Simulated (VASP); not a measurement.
# Cu3Pd (Pm-3m) in VASP: notebook

The runs below take Cu3Pd through electric field gradients, with PBEsol.

All numbers are computed with VASP 6.6.1; they aren't measurements. Logs are shortened: lines on timing, memory, paths and dates and some standing lists are left out, and cuts for length are marked.

### Step 1. The cell of the first run

The structure is cubic, space group Pm-3m (No. 221). The conventional cell has a = 3.747 Å, b = 3.747 Å, c = 3.747 Å, α = 90.00°, β = 90.00°, γ = 90.00°. Around Cu (site symmetry 4/mmm) lie 8 Cu at 2.65 Å and 4 Pd at 2.65 Å. Pd (site symmetry m-3m) is surrounded by 12 Cu at 2.65 Å.

### Step 2. Electric field gradients, PBEsol (volume scaled by 1.02, crystal datasets)

Input file INCAR:

```
ALGO = Normal ; EDIFF = 1E-8
ENCUT = 520 ; GGA = PS
ISIF = 2 ; ISMEAR = -1
LASPH = T ; LCHARG = F
LEFG = T ; LREAL = F
LWAVE = F ; NBANDS = 30
NELM = 80 ; PREC = Accurate
SIGMA = 0.05
```

Input file KPOINTS:

```
k-points
0
Gamma
  9 9 9
```

Input file POSCAR:

```
Cu3Pd
1.0
    3.7466497250      0.0000000000      0.0000000000
    0.0000000000      3.7466497250      0.0000000000
    0.0000000000      0.0000000000      3.7466497250
Cu Pd
3 1
Direct
    0.0000000000      0.5000000000      0.5000000000
    0.5000000000      0.0000000000      0.5000000000
    0.5000000000      0.5000000000      0.0000000000
    0.0000000000      0.0000000000      0.0000000000
```

Potentials or basis: VASP PAW PBE potentials, release 64 (Cu, Pd).

Launch:

```console
> cat potpaw_PBE.64/Cu/POTCAR potpaw_PBE.64/Pd/POTCAR > POTCAR
> mpirun -np 1 vasp_std > vasp.out
```

OUTCAR:

```text
EDIFF = 1E-8
   ENCUT = 520
   GGA = PS
   ISIF = 2
   ISMEAR = -1
   LASPH = T
   LREAL = F
   NELM = 80
   PREC = Accurate

 ion  position               nearest neighbor table
   1  0.000  0.500  0.500-   2 2.65   3 2.65   4 2.65   3 2.65   4 2.65   2 2.65   4 2.65   4 2.65
                             2 2.65   3 2.65   3 2.65   2 2.65
   2  0.500  0.000  0.500-   1 2.65   3 2.65   4 2.65   3 2.65   4 2.65   1 2.65   3 2.65   3 2.65
                             1 2.65   4 2.65   4 2.65   1 2.65
   3  0.500  0.500  0.000-   1 2.65   2 2.65   4 2.65   1 2.65   2 2.65   2 2.65   4 2.65   2 2.65
                             1 2.65   4 2.65   1 2.65   4 2.65
   4  0.000  0.000  0.000-   1 2.65   2 2.65   3 2.65   1 2.65   2 2.65   1 2.65   3 2.65   1 2.65
                             2 2.65   3 2.65   2 2.65   3 2.65

  LATTYP: Found a simple cubic cell.
 ALAT       =     3.7466497250

  Lattice vectors:

 A1 = (   3.7466497250,   0.0000000000,   0.0000000000)
 A2 = (   0.0000000000,   3.7466497250,   0.0000000000)
 A3 = (   0.0000000000,   0.0000000000,   3.7466497250)

Analysis of symmetry for initial positions (statically):
=====================================================================
 Subroutine PRICEL returns:
 Original cell was already a primitive cell.

 Routine SETGRP: Setting up the symmetry group for a
 simple cubic supercell.

 Subroutine GETGRP returns: Found 48 space group operations
 (whereof 48 operations were pure point group operations)
 out of a pool of 48 trial point group operations.

The static configuration has the point symmetry O_h .

Analysis of symmetry for dynamics (positions and initial velocities):
=====================================================================
 Subroutine PRICEL returns:
 Original cell was already a primitive cell.

 Routine SETGRP: Setting up the symmetry group for a
 simple cubic supercell.

 Subroutine GETGRP returns: Found 48 space group operations
 (whereof 48 operations were pure point group operations)
 out of a pool of 48 trial point group operations.

The dynamic configuration has the point symmetry O_h .

 Subroutine INISYM returns: Found 48 space group operations
 (whereof 48 operations are pure point group operations),
 and found     1 'primitive' translations

----------------------------------------------------------------------------------------

                                     Primitive cell

  volume of cell :      52.5932

  direct lattice vectors                    reciprocal lattice vectors
     3.746649725  0.000000000  0.000000000     0.266905121  0.000000000  0.000000000
     0.000000000  3.746649725  0.000000000     0.000000000  0.266905121  0.000000000
     0.000000000  0.000000000  3.746649725     0.000000000  0.000000000  0.266905121

  length of vectors
     3.746649725  3.746649725  3.746649725     0.266905121  0.266905121  0.266905121

  position of ions in fractional coordinates (direct lattice)
     0.000000000  0.500000000  0.500000000
     0.500000000  0.000000000  0.500000000
     0.500000000  0.500000000  0.000000000
     0.000000000  0.000000000  0.000000000

  ion indices of the primitive-cell ions
   primitive index   ion index
                 1           1
                 2           2
                 3           3
                 4           4

----------------------------------------------------------------------------------------

 KPOINTS: k-points

Automatic generation of k-mesh.
 Grid dimensions read from file:
 generate k-points for:    9    9    9

 Generating k-lattice:

  Cartesian coordinates                     Fractional coordinates (reciprocal lattice)
     0.029656125  0.000000000  0.000000000     0.111111111  0.000000000  0.000000000
     0.000000000  0.029656125  0.000000000     0.000000000  0.111111111  0.000000000
[... 45 lines left out ...]
   ions per type =               3   1
   NGX,Y,Z   is equivalent  to a cutoff of  12.42, 12.42, 12.42 a.u.
   NGXF,Y,Z  is equivalent  to a cutoff of  24.85, 24.85, 24.85 a.u.
 SYSTEM =  unknown system
   PREC   = accura    normal or accurate (medium, high low for compatibility)
   ISTART =      0    job   : 0-new  1-cont  2-samecut
   ICHARG =      2    charge: 1-file 2-atom 10-const
   ISPIN  =      1    spin polarized calculation?
   LNONCOLLINEAR =      F non collinear calculations
   LSORBIT =      F    spin-orbit coupling
   LASPH  =      T    aspherical Exc in radial PAW
   ENCUT  =  520.0 eV  38.22 Ry    6.18 a.u.   6.97  6.97  6.97*2*pi/ulx,y,z
   NELM   =     80;   NELMIN=  2; NELMDL= -5     # of ELM steps
   EDIFF  = 0.1E-07   stopping-criterion for ELM
   LREAL  =      F    real-space projection
   EDIFFG = 0.1E-06   stopping-criterion for IOM
   NSW    =      0    number of steps for IOM
   IBRION =     -1    ionic relax: 0-MD 1-quasi-New 2-CG
   NFREE  =      0    steps in history (QN), initial steepest desc. (CG)
   ISIF   =      2    stress and relaxation
   ISYM   =      2    0-nonsym 1-usesym 2-fastsym
   POTIM  = 0.5000    time-step for ionic-motion
   TEBEG  =    0.0;   TEEND  =   0.0 temperature during run
   PSTRESS=    0.0 pullay stress
   NELECT =      43.0000    total number of electrons
   NUPDOWN=      -1.0000    fix difference up-down
   EMIN   =  10.00;   EMAX   =-10.00  energy-range for DOS
   EFERMI =   0.00;   METHOD = LEGACY
   ISMEAR =    -1;   SIGMA  =   0.05  broadening in eV -4-tet -1-fermi 0-gaus
   EFERMI_NEDOS =   21; number of points for ismear=-14 and -15
   IALGO  =     38    algorithm
   IMIX   =      4    mixing-type and parameters
     AMIX     =   0.40;   BMIX     =  1.00
     AMIX_MAG =   1.60;   BMIX_MAG =  1.00
  volume/ion in A,a.u.               =      13.15        88.73
  Fermi-wavevector in a.u.,A,eV,Ry     =   1.530810  2.892811 31.883601  2.343379
  Thomas-Fermi vector in A             =   2.638241
   LORBIT       =      0    0 simple, 1 ext, 2 COOP (PROOUT), +10 PAW based schemes
   GGA     = PS    functional components
   LHFCALC =     F    Hartree Fock is set to
   AEXX    =    0.0000 exact exchange contribution
   IVDW    =     0    specifies the selected vdW correction
   LEPSILON=     F    determine dielectric tensor
   LRPA    =     F    only Hartree local field effects (RPA)
 non-spin polarized calculation
  energy-cutoff  :      520.00
  volume of cell :       52.59
 maximum number of plane-waves:      1428
 NGX is ok and might be reduce to    28
   NGX = 13   NGY = 13   NGZ = 13

 number of electron      43.0000034 magnetization

 Free energy of the ion-electron system (eV)
  ---------------------------------------------------
  ext. energy  EPLUGINS =         0.00000000
  ---------------------------------------------------
  free energy    TOTEN  =       -19.15635473 eV

  energy without entropy =      -19.14341442  energy(sigma->0) =      -19.14988458

 E-fermi :   7.3041     XC(G=0): -12.7543

 val. band max:        7.3037191240   @ k =   0.3333   0.2222   0.0000
 cond. band min:       7.3199898007   @ k =   0.4444   0.3333   0.3333
 fundamental gap:      0.0162706767
 Fermi energy:         7.3041359301

 k-point     1 :       0.0000    0.0000    0.0000
  band No.  band energies     occupation
      1      -1.0022      2.00000
      2       2.4827      2.00000
      3       2.4827      2.00000
      4       3.1718      2.00000
      5       3.1718      2.00000
      6       3.1718      2.00000
[... 781 lines left out ...]
     29      18.9394      0.00000
     30      19.6960      0.00000

 [... further k-points ...]

------------------------ aborting loop because EDIFF is reached ----------------------------------------

  FORCE on cell =-STRESS in cart. coord.  units (eV):
  Direction    XX          YY          ZZ          XY          YZ          ZX
  --------------------------------------------------------------------------------------
  -------------------------------------------------------------------------------------
  Total       -3.4292089     -3.4292089     -3.4292089     -0.0000000      0.0000000     -0.0000000
  in kB     -104.4660683   -104.4660683   -104.4660683     -0.0000000      0.0000000     -0.0000000
  external PRESSURE =    -104.4660683 kB  Pullay stress =       0.0000000 kB

 VOLUME and BASIS-vectors are now :
 -----------------------------------------------------------------------------
  energy-cutoff  :      520.00
  volume of cell :       52.59
      direct lattice vectors                 reciprocal lattice vectors
     3.746649725  0.000000000  0.000000000     0.266905121  0.000000000  0.000000000
     0.000000000  3.746649725  0.000000000     0.000000000  0.266905121  0.000000000
     0.000000000  0.000000000  3.746649725     0.000000000  0.000000000  0.266905121

 POSITION                                       TOTAL-FORCE (eV/Angst)
 -----------------------------------------------------------------------------------
      0.00000      1.87332      1.87332         0.000000      0.000000      0.000000
      1.87332      0.00000      1.87332         0.000000      0.000000      0.000000
      1.87332      1.87332      0.00000         0.000000      0.000000      0.000000
      0.00000      0.00000      0.00000         0.000000      0.000000      0.000000
 -----------------------------------------------------------------------------------
    total drift:                                0.000000      0.000000      0.000000

  FREE ENERGIE OF THE ION-ELECTRON SYSTEM (eV)
  ---------------------------------------------------
  free  energy   TOTEN  =       -19.1563547324 eV

  energy  without entropy=      -19.1434144242  energy(sigma->0) =      -19.14988458

 Electric field gradients (V/A^2)
---------------------------------------------------------------------
 ion       V_xx      V_yy      V_zz      V_xy      V_xz      V_yz
---------------------------------------------------------------------
   1      24.453   -12.227   -12.227     0.000    -0.000    -0.000
   2     -12.227    24.453   -12.227     0.000    -0.000    -0.000
   3     -12.227   -12.227    24.453     0.000    -0.000    -0.000
   4       0.000     0.000    -0.000    -0.000    -0.000    -0.000
---------------------------------------------------------------------

 Electric field gradients after diagonalization (V/A^2)
 (convention: |V_zz| > |V_xx| > |V_yy|)
----------------------------------------------------------------------
 ion       V_xx      V_yy      V_zz     asymmetry (V_yy - V_xx)/ V_zz
----------------------------------------------------------------------
   1     -12.227   -12.227    24.453       0.000
   2     -12.227   -12.227    24.453       0.000
   3     -12.227   -12.227    24.453       0.000
   4       0.000    -0.000     0.000      -0.490
----------------------------------------------------------------------

           NMR quadrupolar parameters

 Cq : quadrupolar parameter    Cq=e*Q*V_zz/h
 eta: asymmetry parameters     (V_yy - V_xx)/ V_zz
 Q  : nuclear electric quadrupole moment in mb (millibarn)
----------------------------------------------------------------------
 ion       Cq(MHz)       eta       Q (mb)
----------------------------------------------------------------------
   1       0.059       0.000       1.000
   2       0.059       0.000       1.000
   3       0.059       0.000       1.000
   4       0.000      -0.490       1.000
----------------------------------------------------------------------
```

Run time: 50 s. Hardware: 1 thread of Intel Xeon Platinum 8488C (Sapphire Rapids), shared host; peak memory 0.18 GiB.

Results:

```yaml
Free_energy: -19.1564 eV
Pressure: -10.4 GPa
Band_gap_on_the_k_mesh: none (metal or under the smearing width)
```

Electric field gradients, principal values (V/Å²):
```tsv
atom	Vxx	Vyy	Vzz
1 Cu	-12.227	-12.227	24.453
2 Cu	-12.227	-12.227	24.453
3 Cu	-12.227	-12.227	24.453
4 Pd	0.000	0.000	0.000
```

Caveat: the PAW data sets were made with another functional, which shifts forces and pressure a little.

### Step 3. Electric field gradients, PBEsol (volume scaled by 1.06, crystal datasets)

Input file INCAR:

```
  PREC = Accurate
  ENCUT = 520
  EDIFF = 1E-8
  ISMEAR = -1
  SIGMA = 0.05
  LREAL = F
  LASPH = T
  NELM = 80
  ALGO = Normal
  ISIF = 2
  LWAVE = F
  LCHARG = F
  GGA = PS
  LEFG = T
  NBANDS = 30
```

Input file KPOINTS:

```
regular mesh
0
Gamma
  9 9 9
```

Input file POSCAR:

```
Cu3Pd
1.0
    3.7949989251      0.0000000000      0.0000000000
    0.0000000000      3.7949989251      0.0000000000
    0.0000000000      0.0000000000      3.7949989251
Cu Pd
3 1
Direct
    0.0000000000      0.5000000000      0.5000000000
    0.5000000000      0.0000000000      0.5000000000
    0.5000000000      0.5000000000      0.0000000000
    0.0000000000      0.0000000000      0.0000000000
```

Potentials or basis: VASP PAW PBE potentials, release 64 (Cu, Pd).

Launch:

```console
> cat potpaw_PBE.64/Cu/POTCAR potpaw_PBE.64/Pd/POTCAR > POTCAR
> mpirun -np 1 vasp_std > vasp.out
```

OUTCAR:

```text
PREC = Accurate
   ENCUT = 520
   EDIFF = 1E-8
   ISMEAR = -1
   LREAL = F
   LASPH = T
   NELM = 80
   ISIF = 2
   GGA = PS

 ion  position               nearest neighbor table
   1  0.000  0.500  0.500-   2 2.68   3 2.68   4 2.68   3 2.68   4 2.68   2 2.68   4 2.68   4 2.68
                             2 2.68   3 2.68   3 2.68   2 2.68
   2  0.500  0.000  0.500-   1 2.68   3 2.68   4 2.68   3 2.68   4 2.68   1 2.68   3 2.68   3 2.68
                             1 2.68   4 2.68   4 2.68   1 2.68
   3  0.500  0.500  0.000-   1 2.68   2 2.68   4 2.68   1 2.68   2 2.68   2 2.68   4 2.68   2 2.68
                             1 2.68   4 2.68   1 2.68   4 2.68
[... 1029 lines left out ...]
   1      23.063   -11.532   -11.532     0.000    -0.000     0.000
   2     -11.532    23.063   -11.532     0.000    -0.000    -0.000
   3     -11.532   -11.532    23.063     0.000    -0.000    -0.000
   4      -0.000     0.000    -0.000    -0.000    -0.000     0.000
---------------------------------------------------------------------

 Electric field gradients after diagonalization (V/A^2)
 (convention: |V_zz| > |V_xx| > |V_yy|)
----------------------------------------------------------------------
 ion       V_xx      V_yy      V_zz     asymmetry (V_yy - V_xx)/ V_zz
----------------------------------------------------------------------
   1     -11.532   -11.532    23.063       0.000
   2     -11.532   -11.532    23.063       0.000
   3     -11.532   -11.532    23.063       0.000
   4       0.000    -0.000    -0.000       0.369
----------------------------------------------------------------------

           NMR quadrupolar parameters

 Cq : quadrupolar parameter    Cq=e*Q*V_zz/h
 eta: asymmetry parameters     (V_yy - V_xx)/ V_zz
 Q  : nuclear electric quadrupole moment in mb (millibarn)
----------------------------------------------------------------------
 ion       Cq(MHz)       eta       Q (mb)
----------------------------------------------------------------------
   1       0.056       0.000       1.000
   2       0.056       0.000       1.000
   3       0.056       0.000       1.000
   4      -0.000       0.369       1.000
----------------------------------------------------------------------
```

Run time: 51 s. Hardware: 1 thread of Intel Xeon Platinum 8488C (Sapphire Rapids), shared host; peak memory 0.18 GiB.

Results:

* Free energy: -18.9958 eV
* Pressure: -14.5 GPa
* Band gap on the k mesh: none (metal or under the smearing width)

Electric field gradients, principal values (V/Å²):
```
atom      Vxx      Vyy     Vzz
1 Cu  -11.532  -11.532  23.063
2 Cu  -11.532  -11.532  23.063
3 Cu  -11.532  -11.532  23.063
4 Pd    0.000    0.000   0.000
```

Caveat: the PAW data sets were made with another functional, which shifts forces and pressure a little.

(Part 1 of 2 ends here.)
